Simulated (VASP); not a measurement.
# HfTaN2 in VASP: further runs, part 2 of 2

VASP 6.6.1. Earlier steps stand in the parts before.

## Step 4: Single point, PBEsol (atoms moved at random)

Contents of INCAR:

```
PREC     = Accurate       # precision mode
ENCUT    = 520            # plane-wave cutoff, eV
EDIFF    = 1E-6           # SCF threshold, eV
ISMEAR   = -1             # smearing method
SIGMA    = 0.05           # smearing width, eV
LREAL    = False          # projectors in reciprocal space
LASPH    = True           # aspherical terms in the spheres
NELM     = 60             # most SCF steps
ALGO     = Normal         # electronic algorithm
ISIF     = 2              # what is computed and relaxed
LWAVE    = False          # write WAVECAR
LCHARG   = True           # write CHGCAR
GGA      = PS             # functional
LELF     = True           # ELF
LVHAR    = True         
NBANDS   = 24             # bands
```

Contents of KPOINTS:

```
Automatic mesh
0
Gamma
  10 10 10
```

Contents of POSCAR:

```
HfTaN2
1.0
    1.5863159867      0.9158599620      5.1343890851
   -1.5863159867      0.9158599620      5.1343890851
    0.0000000000     -1.8317199239      5.1343890851
Ta Hf N
1 1 2
Direct
    0.4898660000      0.5136640000      0.5001670000
   -0.0014340000     -0.0102000000      0.0071680000
    0.7416070000      0.7616400000      0.7521940000
    0.2388340000      0.2644190000      0.2509310000
```

Potentials or basis: VASP PAW PBE potentials, release 64 (Ta_pv, Hf_pv, N).

On the command line:

```console
cat potpaw_PBE.64/Ta_pv/POTCAR potpaw_PBE.64/Hf_pv/POTCAR potpaw_PBE.64/N/POTCAR > POTCAR
mpirun -np 1 vasp_std > vasp.out
```

OUTCAR:

```text
PREC = Accurate
   ENCUT = 520
   EDIFF = 1E-6
   ISMEAR = -1
   LREAL = False
   LASPH = True
   NELM = 60
   ISIF = 2
   GGA = PS

 ion  position               nearest neighbor table
   1  0.490  0.514  0.500-   3 2.23   3 2.23   4 2.24   3 2.24   4 2.24   4 2.24   2 3.10   2 3.10
                             2 3.15   2 3.15   2 3.20   2 3.21
   2  0.999  0.990  0.007-   4 2.16   4 2.23   4 2.24   3 2.24   3 2.25   3 2.31   1 3.10   1 3.10
                             1 3.15   1 3.15   1 3.20   1 3.21
   3  0.742  0.762  0.752-   1 2.23   1 2.23   1 2.24   2 2.24   2 2.25   2 2.31
   4  0.239  0.264  0.251-   2 2.16   2 2.23   1 2.24   1 2.24   1 2.24   2 2.24

  LATTYP: Found a trigonal (rhomboedric) cell.
 ALAT       =     5.4513437937
 COS(alpha) =     0.8306433503

  Lattice vectors:

 A1 = (   1.5863159867,   0.9158599620,   5.1343890851)
 A2 = (  -1.5863159867,   0.9158599620,   5.1343890851)
 A3 = (   0.0000000000,  -1.8317199239,   5.1343890851)

Analysis of symmetry for initial positions (statically):
=====================================================================
 Subroutine PRICEL returns:
 Original cell was already a primitive cell.

 Routine SETGRP: Setting up the symmetry group for a
 trigonal (rhombohedral) supercell.

 Subroutine GETGRP returns: Found  1 space group operations
 (whereof  1 operations were pure point group operations)
 out of a pool of 12 trial point group operations.

The static configuration has the point symmetry C_1 .

Analysis of symmetry for dynamics (positions and initial velocities):
=====================================================================
 Subroutine PRICEL returns:
 Original cell was already a primitive cell.

 Routine SETGRP: Setting up the symmetry group for a
 trigonal (rhombohedral) supercell.

 Subroutine GETGRP returns: Found  1 space group operations
 (whereof  1 operations were pure point group operations)
 out of a pool of 12 trial point group operations.

[... 121 lines left out ...]
   IALGO  =     38    algorithm
   IMIX   =      4    mixing-type and parameters
     AMIX     =   0.40;   BMIX     =  1.00
     AMIX_MAG =   1.60;   BMIX_MAG =  1.00
  volume/ion in A,a.u.               =      11.19        75.51
  Fermi-wavevector in a.u.,A,eV,Ry     =   1.448469  2.737209 28.545862  2.098062
  Thomas-Fermi vector in A             =   2.566306
   LORBIT       =      0    0 simple, 1 ext, 2 COOP (PROOUT), +10 PAW based schemes
   GGA     = PS    functional components
   LHFCALC =     F    Hartree Fock is set to
   AEXX    =    0.0000 exact exchange contribution
   IVDW    =     0    specifies the selected vdW correction
   LEPSILON=     F    determine dielectric tensor
   LRPA    =     F    only Hartree local field effects (RPA)
 non-spin polarized calculation
  energy-cutoff  :      520.00
  volume of cell :       44.76
 maximum number of plane-waves:      1220
 NGX is ok and might be reduce to    42
   NGX = 21   NGY = 21   NGZ = 21

 number of electron      31.0000000 magnetization

 Free energy of the ion-electron system (eV)
  ---------------------------------------------------
  ext. energy  EPLUGINS =         0.00000000
  ---------------------------------------------------
  free energy    TOTEN  =       -46.25707463 eV

  energy without entropy =      -46.24479517  energy(sigma->0) =      -46.25093490

 E-fermi :   8.5988     XC(G=0): -13.1785

 val. band max:        8.5978035250   @ k =   0.1000   0.1000  -0.1000
 cond. band min:       8.5991245187   @ k =   0.2000  -0.1000   0.2000
 fundamental gap:      0.0013209936
 Fermi energy:         8.5988269136

 k-point     1 :       0.0000    0.0000    0.0000
  band No.  band energies     occupation
      1     -27.2510      2.00000
      2     -26.9360      2.00000
      3     -26.9309      2.00000
      4     -23.1015      2.00000
      5     -22.6465      2.00000
      6     -22.6386      2.00000
[... 637 lines left out ...]
     23      12.8310      0.00000
     24      14.2723      0.00000

 [... further k-points ...]

------------------------ aborting loop because EDIFF is reached ----------------------------------------

  FORCE on cell =-STRESS in cart. coord.  units (eV):
  Direction    XX          YY          ZZ          XY          YZ          ZX
  --------------------------------------------------------------------------------------
  -------------------------------------------------------------------------------------
  Total       -2.3011722     -2.4123516     -2.2781440     -0.0985140      0.0792028     -0.1415376
  in kB      -82.3760393    -86.3559750    -81.5516880     -3.5265474      2.8352573     -5.0666829
  external PRESSURE =     -83.4279008 kB  Pullay stress =       0.0000000 kB

 VOLUME and BASIS-vectors are now :
 -----------------------------------------------------------------------------
  energy-cutoff  :      520.00
  volume of cell :       44.76
      direct lattice vectors                 reciprocal lattice vectors
     1.586315987  0.915859962  5.134389085     0.315195714  0.181978330  0.064921713
    -1.586315987  0.915859962  5.134389085    -0.315195714  0.181978330  0.064921713
     0.000000000 -1.831719924  5.134389085     0.000000000 -0.363956661  0.064921713

 POSITION                                       TOTAL-FORCE (eV/Angst)
 -----------------------------------------------------------------------------------
     -0.03775      0.00293      7.72057        -0.072235      0.015367      0.060035
      0.01391      1.80794     10.24585        -0.437502      0.208362      0.462413
     -0.03178     -0.00104     11.58031         0.131344     -0.062011     -0.236329
     -0.04059      0.00127      3.87227         0.378394     -0.161718     -0.286119
 -----------------------------------------------------------------------------------
    total drift:                                0.000011      0.000001      0.000393

  FREE ENERGIE OF THE ION-ELECTRON SYSTEM (eV)
  ---------------------------------------------------
  free  energy   TOTEN  =       -46.2570746349 eV

  energy  without entropy=      -46.2447951690  energy(sigma->0) =      -46.25093490
```

OSZICAR:

```text
N       E                     dE             d eps       ncg     rms          rms(c)
DAV:   1     0.192002141122E+03    0.19200E+03   -0.16453E+04 24192   0.130E+03
DAV:   2    -0.417107117771E+02   -0.23371E+03   -0.22197E+03 30008   0.362E+02
DAV:   3    -0.517747144880E+02   -0.10064E+02   -0.99372E+01 31240   0.684E+01
DAV:   4    -0.518761893694E+02   -0.10147E+00   -0.10122E+00 27256   0.730E+00
DAV:   5    -0.518774985062E+02   -0.13091E-02   -0.13089E-02 32176   0.690E-01    0.585E+01
DAV:   6    -0.465869835671E+02    0.52905E+01   -0.22200E+01 28904   0.289E+01    0.391E+01
DAV:   7    -0.464475504501E+02    0.13943E+00   -0.25525E+00 30512   0.103E+01    0.244E+01
DAV:   8    -0.463761730896E+02    0.71377E-01   -0.11658E+00 29296   0.777E+00    0.571E+00
DAV:   9    -0.462587212931E+02    0.11745E+00   -0.23956E-01 29760   0.342E+00    0.123E+00
DAV:  10    -0.462577448301E+02    0.97646E-03   -0.21607E-02 27880   0.867E-01    0.150E+00
DAV:  11    -0.462571169240E+02    0.62791E-03   -0.29331E-03 30128   0.323E-01    0.388E-01
DAV:  12    -0.462570750637E+02    0.41860E-04   -0.18781E-04 28520   0.103E-01    0.131E-01
DAV:  13    -0.462570746156E+02    0.44813E-06   -0.15153E-05 30592   0.289E-02    0.379E-02
DAV:  14    -0.462570746349E+02   -0.19336E-07   -0.17906E-06 20672   0.105E-02
   1 F= -.46257075E+02 E0= -.46250935E+02  d E =-.122795E-01
```

stdout:

```text
POSCAR found type information on POSCAR TaHfN
 POSCAR found :  3 types and       4 ions
 scaLAPACK will be used
 -----------------------------------------------------------------------------
|                                                                             |
|                                                                             |
|     You enforced a specific xc type in the INCAR file but a different       |
|     I HOPE YOU KNOW WHAT YOU ARE DOING!                                     |
|                                                                             |
 -----------------------------------------------------------------------------

 LDA part: xc-table for (Slater+PW92), standard interpolation
 POSCAR, INCAR and KPOINTS ok, starting setup
 FFT: planning ... GRIDC
 FFT: planning ... GRID_SOFT
 FFT: planning ... GRID
 WAVECAR not read
 entering main loop
```

Run time: 42 min. Hardware: 1 thread of Intel Xeon 8259CL, shared host; peak memory 0.71 GiB.

Results:

| Item | Value |
| --- | --- |
| Free energy | -46.2571 eV |
| Pressure | -8.3 GPa |
| Largest force | 0.670 eV/Å |
| Band gap on the k mesh | zero (an odd number of electrons rules out a gap without spin polarisation) |

Forces on the atoms (eV/Å):
```
Ta  -0.072  0.015  0.060
Hf  -0.438  0.208  0.462
N    0.131 -0.062 -0.236
N    0.378 -0.162 -0.286
```

Stress tensor (GPa, compression positive):
```
-8.24 -0.35 -0.51
-0.35 -8.64  0.28
-0.51  0.28 -8.16
```

Caveat: the cell differs from its parent crystal (atoms moved at random); the cell stands under tension; the PAW data sets were made with another functional, which shifts forces and pressure a little; spin-orbit coupling is left out, which moves the levels of the heavy elements.

## Step 5: Overview

```tsv
cell	gap on the mesh (eV)	pressure (GPa)	largest force (eV/Å)
a = 5.451 Å, angles 33.8°, 4 atoms, atomic positions A	none	-8.8	0.10
a = 5.487 Å, angles 33.8°, 4 atoms, atomic positions A	none	-14.1	0.09
a = 5.451 Å, angles 33.8°, 4 atoms, atomic positions B	none	-8.3	0.67
```

Alike in all rows: task single point; level PBEsol; potentials or basis VASP PAW PBE potentials, release 64 (Ta_pv, Hf_pv, N); no spin polarisation; k mesh 10 × 10 × 10; cutoff (eV) 520; smearing fermi-dirac 0.05 eV.

Caveats: the cell stands under tension; the PAW data sets were made with another functional, which shifts forces and pressure a little; spin-orbit coupling is left out, which moves the levels of the heavy elements.

Total energies depend on the potentials used, so only differences within one code and one set of settings carry meaning.

The gap in the log of VASP goes by the Fermi energy; the results here count the filled bands.